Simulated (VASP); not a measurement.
# TiRe (Pm-3m) in VASP: a series of runs

TiRe is run at these levels: PBEsol; tasks: electric field gradients.

All numbers are computed with VASP 6.6.1; they aren't measurements. Logs are shortened: lines on timing, memory, paths and dates and some standing lists are left out, and cuts for length are marked.

**1. The cell of the first run**

Symmetry: Pm-3m, No. 221, cubic system. The conventional cell has a = 3.128 Å, b = 3.128 Å, c = 3.128 Å, α = 90.00°, β = 90.00°, γ = 90.00°. Within 3.6 Å of Ti (site symmetry m-3m) lie 8 Re at 2.71 Å and 6 Ti at 3.13 Å. Re (site symmetry m-3m) has 8 Ti at 2.71 Å and 6 Re at 3.13 Å within 3.6 Å.

**2. Electric field gradients, PBEsol (15.31 Å³/atom)**

Contents of INCAR:

```
ALGO = Normal
EDIFF = 1E-8
ENCUT = 520
GGA = PS
ISIF = 2
ISMEAR = -1
LASPH = T
LCHARG = F
LEFG = T
LREAL = F
LWAVE = F
NBANDS = 16
NELM = 100
PREC = Accurate
SIGMA = 0.05
```

Contents of KPOINTS:

```
k-points
0
Gamma
  13 13 13
```

Contents of POSCAR:

```
TiRe
1.0
    3.1283588801      0.0000000000      0.0000000000
    0.0000000000      3.1283588801      0.0000000000
    0.0000000000      0.0000000000      3.1283588801
Ti Re
1 1
Direct
    0.5000000000      0.5000000000      0.5000000000
    0.0000000000      0.0000000000      0.0000000000
```

Potentials or basis: VASP PAW PBE potentials, release 64 (Ti_sv, Re).

On the command line:

```bash
$ cat potpaw_PBE.64/Ti_sv/POTCAR potpaw_PBE.64/Re/POTCAR > POTCAR
$ mpirun -np 1 vasp_std > vasp.out
```

OUTCAR:

```text
EDIFF = 1E-8
   ENCUT = 520
   GGA = PS
   ISIF = 2
   ISMEAR = -1
   LASPH = T
   LREAL = F
   NELM = 100
   PREC = Accurate

 ion  position               nearest neighbor table
   1  0.500  0.500  0.500-   2 2.71   2 2.71   2 2.71   2 2.71   2 2.71   2 2.71   2 2.71   2 2.71

   2  0.000  0.000  0.000-   1 2.71   1 2.71   1 2.71   1 2.71   1 2.71   1 2.71   1 2.71   1 2.71

  LATTYP: Found a simple cubic cell.
 ALAT       =     3.1283588801

  Lattice vectors:

 A1 = (   3.1283588801,   0.0000000000,   0.0000000000)
 A2 = (   0.0000000000,   3.1283588801,   0.0000000000)
 A3 = (   0.0000000000,   0.0000000000,   3.1283588801)

Analysis of symmetry for initial positions (statically):
=====================================================================
 Subroutine PRICEL returns:
 Original cell was already a primitive cell.

 Routine SETGRP: Setting up the symmetry group for a
 simple cubic supercell.

 Subroutine GETGRP returns: Found 48 space group operations
 (whereof 48 operations were pure point group operations)
 out of a pool of 48 trial point group operations.

The static configuration has the point symmetry O_h .

Analysis of symmetry for dynamics (positions and initial velocities):
=====================================================================
 Subroutine PRICEL returns:
 Original cell was already a primitive cell.

 Routine SETGRP: Setting up the symmetry group for a
 simple cubic supercell.

 Subroutine GETGRP returns: Found 48 space group operations
 (whereof 48 operations were pure point group operations)
 out of a pool of 48 trial point group operations.

The dynamic configuration has the point symmetry O_h .

 Subroutine INISYM returns: Found 48 space group operations
 (whereof 48 operations are pure point group operations),
 and found     1 'primitive' translations

----------------------------------------------------------------------------------------

                                     Primitive cell

  volume of cell :      30.6161

  direct lattice vectors                    reciprocal lattice vectors
     3.128358880  0.000000000  0.000000000     0.319656420  0.000000000  0.000000000
     0.000000000  3.128358880  0.000000000     0.000000000  0.319656420  0.000000000
     0.000000000  0.000000000  3.128358880     0.000000000  0.000000000  0.319656420

  length of vectors
[... 117 lines left out ...]
 NGX is ok and might be reduce to    24
   NGX = 11   NGY = 11   NGZ = 11

 number of electron      18.9999996 magnetization

 Free energy of the ion-electron system (eV)
  ---------------------------------------------------
  ext. energy  EPLUGINS =         0.00000000
  ---------------------------------------------------
  free energy    TOTEN  =       -22.48151813 eV

  energy without entropy =      -22.46883376  energy(sigma->0) =      -22.47517595

 E-fermi :   7.8724     XC(G=0): -12.9506

 val. band max:        7.8556967269   @ k =   0.3077   0.2308   0.0000
 cond. band min:       7.8760688448   @ k =   0.0000   0.0000   0.0000
 fundamental gap:      0.0203721180
 Fermi energy:         7.8723922641

 k-point     1 :       0.0000    0.0000    0.0000
  band No.  band energies     occupation
      1     -47.9934      2.00000
      2     -24.2639      2.00000
      3     -24.2639      2.00000
      4     -24.2639      2.00000
      5       0.2731      2.00000
      6       3.7946      2.00000
[... 433 lines left out ...]
      3     -24.3794      2.00000
      4     -24.2467      2.00000
      5       3.3583      2.00000
      6       4.3502      2.00000
[... 8 lines left out ...]
     15      12.9246      0.00000
     16      13.4183      0.00000

 [... further k-points ...]
[... 5 lines left out ...]
  --------------------------------------------------------------------------------------
  -------------------------------------------------------------------------------------
  Total       -1.9192391     -1.9192391     -1.9192391     -0.0000000     -0.0000000      0.0000000
  in kB     -100.4361249   -100.4361249   -100.4361249     -0.0000000     -0.0000000      0.0000000
  external PRESSURE =    -100.4361249 kB  Pullay stress =       0.0000000 kB

 VOLUME and BASIS-vectors are now :
 -----------------------------------------------------------------------------
  energy-cutoff  :      520.00
  volume of cell :       30.62
      direct lattice vectors                 reciprocal lattice vectors
     3.128358880  0.000000000  0.000000000     0.319656420  0.000000000  0.000000000
     0.000000000  3.128358880  0.000000000     0.000000000  0.319656420  0.000000000
     0.000000000  0.000000000  3.128358880     0.000000000  0.000000000  0.319656420

 POSITION                                       TOTAL-FORCE (eV/Angst)
 -----------------------------------------------------------------------------------
      1.56418      1.56418      1.56418         0.000000      0.000000      0.000000
      0.00000      0.00000      0.00000         0.000000      0.000000      0.000000
 -----------------------------------------------------------------------------------
    total drift:                                0.000000      0.000000     -0.000000

  FREE ENERGIE OF THE ION-ELECTRON SYSTEM (eV)
  ---------------------------------------------------
  free  energy   TOTEN  =       -22.4815181296 eV

  energy  without entropy=      -22.4688337624  energy(sigma->0) =      -22.47517595

 Electric field gradients (V/A^2)
---------------------------------------------------------------------
 ion       V_xx      V_yy      V_zz      V_xy      V_xz      V_yz
---------------------------------------------------------------------
   1       0.000    -0.000    -0.000    -0.000    -0.000     0.000
   2      -0.000     0.000     0.000     0.000    -0.000     0.000
---------------------------------------------------------------------

 Electric field gradients after diagonalization (V/A^2)
 (convention: |V_zz| > |V_xx| > |V_yy|)
----------------------------------------------------------------------
 ion       V_xx      V_yy      V_zz     asymmetry (V_yy - V_xx)/ V_zz
----------------------------------------------------------------------
   1       0.000    -0.000    -0.000       0.887
   2       0.000     0.000    -0.000       0.060
----------------------------------------------------------------------

           NMR quadrupolar parameters

 Cq : quadrupolar parameter    Cq=e*Q*V_zz/h
 eta: asymmetry parameters     (V_yy - V_xx)/ V_zz
 Q  : nuclear electric quadrupole moment in mb (millibarn)
----------------------------------------------------------------------
 ion       Cq(MHz)       eta       Q (mb)
----------------------------------------------------------------------
   1      -0.000       0.887       1.000
   2      -0.000       0.060       1.000
----------------------------------------------------------------------
```

OSZICAR:

```text
N       E                     dE             d eps       ncg     rms          rms(c)
DAV:   1     0.123075725758E+03    0.12308E+03   -0.99724E+03  4048   0.148E+03
DAV:   2    -0.146801919755E+02   -0.13776E+03   -0.13334E+03  4344   0.524E+02
DAV:   3    -0.236014095474E+02   -0.89212E+01   -0.88282E+01  4272   0.881E+01
DAV:   4    -0.244207807839E+02   -0.81937E+00   -0.81658E+00  3552   0.173E+01
DAV:   5    -0.245148498795E+02   -0.94069E-01   -0.94049E-01  4384   0.665E+00    0.270E+01
DAV:   6    -0.231170332442E+02    0.13978E+01   -0.85023E+00  4368   0.317E+01    0.140E+01
DAV:   7    -0.228689966452E+02    0.24804E+00   -0.58509E+00  4928   0.355E+01    0.470E+00
DAV:   8    -0.224828493320E+02    0.38615E+00   -0.14010E+00  4680   0.133E+01    0.134E+00
DAV:   9    -0.224825402250E+02    0.30911E-03   -0.62496E-02  4288   0.331E+00    0.819E-01
DAV:  10    -0.224814566586E+02    0.10836E-02   -0.84306E-03  4336   0.120E+00    0.988E-02
DAV:  11    -0.224816822036E+02   -0.22554E-03   -0.10649E-03  4064   0.367E-01    0.952E-02
DAV:  12    -0.224815178204E+02    0.16438E-03   -0.52999E-04  4520   0.228E-01    0.105E-02
DAV:  13    -0.224815178494E+02   -0.29023E-07   -0.90057E-06  3744   0.399E-02    0.693E-03
DAV:  14    -0.224815181213E+02   -0.27183E-06   -0.82263E-07  4288   0.172E-02    0.846E-04
DAV:  15    -0.224815181339E+02   -0.12683E-07   -0.41633E-08  2928   0.256E-03    0.547E-04
DAV:  16    -0.224815181217E+02    0.12237E-07   -0.81429E-09  1912   0.111E-03    0.427E-04
DAV:  17    -0.224815181296E+02   -0.79328E-08   -0.81283E-09  1568   0.141E-03
   1 F= -.22481518E+02 E0= -.22475176E+02  d E =-.126844E-01
```

It took 23 s on 1 thread of Intel Xeon Platinum 8488C (Sapphire Rapids), shared host; peak memory 0.17 GiB.

Results:

```yaml
Free_energy: -22.4815 eV
Pressure: -10.0 GPa
Band_gap_on_the_k_mesh: zero (an odd number of electrons rules out a gap without spin polarisation)
Largest_electric_field_gradient_by_atom: under 0.05 V/Å² on every atom
```

Levels at points of the mesh, in eV from the Fermi level:
```
           k point  band 7  band 8  band 9  band 10  band 11  band 12
(0.00, 0.00, 0.00)   -4.08    0.00    0.00     0.00     2.89     2.89
```

Caveat: the cell stands under tension; the PAW data sets were made with another functional, which shifts forces and pressure a little; spin-orbit coupling is left out, which moves the levels of the heavy elements.

**3. Electric field gradients, PBEsol (15.31 Å³/atom)**

Contents of INCAR:

```
SYSTEM = TiRe
  PREC = Accurate
  ENCUT = 520
  EDIFF = 1E-8
  ISMEAR = -1
  SIGMA = 0.05
  LREAL = .False.
  LASPH = .True.
  NELM = 60
  ALGO = Normal
  ISIF = 2
  LWAVE = .False.
  LCHARG = .False.
  GGA = PS
  LEFG = .True.
  NBANDS = 16
```

Contents of KPOINTS:

```
Automatic mesh
0
Gamma
  13 13 13
  0 0 0
```

POSCAR is that of step 2.

Potentials or basis: VASP PAW PBE potentials, release 64 (Ti_sv, Re).

On the command line:

```bash
$ cat potpaw_PBE.64/Ti_sv/POTCAR potpaw_PBE.64/Re/POTCAR > POTCAR
$ mpirun -np 1 vasp_std > vasp.out
```

OUTCAR:

```text
SYSTEM = TiRe
   PREC = Accurate
   ENCUT = 520
   EDIFF = 1E-8
   ISMEAR = -1
   LREAL = .False.
   LASPH = .True.
   NELM = 60
   ISIF = 2
   GGA = PS

 ion  position               nearest neighbor table
   1  0.500  0.500  0.500-   2 2.71   2 2.71   2 2.71   2 2.71   2 2.71   2 2.71   2 2.71   2 2.71

   2  0.000  0.000  0.000-   1 2.71   1 2.71   1 2.71   1 2.71   1 2.71   1 2.71   1 2.71   1 2.71

  LATTYP: Found a simple cubic cell.
 ALAT       =     3.1283588801

  Lattice vectors:

 A1 = (   3.1283588801,   0.0000000000,   0.0000000000)
[... 670 lines left out ...]
  free  energy   TOTEN  =       -22.4815181296 eV

  energy  without entropy=      -22.4688337624  energy(sigma->0) =      -22.47517595

 Electric field gradients (V/A^2)
---------------------------------------------------------------------
 ion       V_xx      V_yy      V_zz      V_xy      V_xz      V_yz
---------------------------------------------------------------------
   1       0.000    -0.000    -0.000    -0.000    -0.000     0.000
   2      -0.000     0.000     0.000     0.000    -0.000     0.000
---------------------------------------------------------------------

 Electric field gradients after diagonalization (V/A^2)
 (convention: |V_zz| > |V_xx| > |V_yy|)
----------------------------------------------------------------------
 ion       V_xx      V_yy      V_zz     asymmetry (V_yy - V_xx)/ V_zz
----------------------------------------------------------------------
   1       0.000    -0.000    -0.000       0.887
   2       0.000     0.000    -0.000       0.060
----------------------------------------------------------------------

           NMR quadrupolar parameters

 Cq : quadrupolar parameter    Cq=e*Q*V_zz/h
 eta: asymmetry parameters     (V_yy - V_xx)/ V_zz
 Q  : nuclear electric quadrupole moment in mb (millibarn)
----------------------------------------------------------------------
 ion       Cq(MHz)       eta       Q (mb)
----------------------------------------------------------------------
   1      -0.000       0.887       1.000
   2      -0.000       0.060       1.000
----------------------------------------------------------------------
```

OSZICAR:

```text
N       E                     dE             d eps       ncg     rms          rms(c)
DAV:   1     0.123075725758E+03    0.12308E+03   -0.99724E+03  4048   0.148E+03
DAV:   2    -0.146801919755E+02   -0.13776E+03   -0.13334E+03  4344   0.524E+02
DAV:   3    -0.236014095474E+02   -0.89212E+01   -0.88282E+01  4272   0.881E+01
DAV:   4    -0.244207807839E+02   -0.81937E+00   -0.81658E+00  3552   0.173E+01
DAV:   5    -0.245148498795E+02   -0.94069E-01   -0.94049E-01  4384   0.665E+00    0.270E+01
DAV:   6    -0.231170332442E+02    0.13978E+01   -0.85023E+00  4368   0.317E+01    0.140E+01
DAV:   7    -0.228689966452E+02    0.24804E+00   -0.58509E+00  4928   0.355E+01    0.470E+00
DAV:   8    -0.224828493320E+02    0.38615E+00   -0.14010E+00  4680   0.133E+01    0.134E+00
DAV:   9    -0.224825402250E+02    0.30911E-03   -0.62496E-02  4288   0.331E+00    0.819E-01
DAV:  10    -0.224814566586E+02    0.10836E-02   -0.84306E-03  4336   0.120E+00    0.988E-02
DAV:  11    -0.224816822036E+02   -0.22554E-03   -0.10649E-03  4064   0.367E-01    0.952E-02
DAV:  12    -0.224815178204E+02    0.16438E-03   -0.52999E-04  4520   0.228E-01    0.105E-02
DAV:  13    -0.224815178494E+02   -0.29023E-07   -0.90057E-06  3744   0.399E-02    0.693E-03
DAV:  14    -0.224815181213E+02   -0.27183E-06   -0.82263E-07  4288   0.172E-02    0.846E-04
DAV:  15    -0.224815181339E+02   -0.12683E-07   -0.41633E-08  2928   0.256E-03    0.547E-04
DAV:  16    -0.224815181217E+02    0.12237E-07   -0.81429E-09  1912   0.111E-03    0.427E-04
DAV:  17    -0.224815181296E+02   -0.79328E-08   -0.81283E-09  1568   0.141E-03
   1 F= -.22481518E+02 E0= -.22475176E+02  d E =-.126844E-01
```

Wall time 22 s (1 thread of Intel Xeon Platinum 8488C (Sapphire Rapids), shared host); peak memory 0.17 GiB.

Results:

* Free energy: -22.4815 eV
* Pressure: -10.0 GPa
* Band gap on the k mesh: zero (an odd number of electrons rules out a gap without spin polarisation)
* Largest electric field gradient by atom: under 0.05 V/Å² on every atom

Caveat: the cell stands under tension; the PAW data sets were made with another functional, which shifts forces and pressure a little; spin-orbit coupling is left out, which moves the levels of the heavy elements.

The gap in the log of VASP goes by the Fermi energy; the results here count the filled bands.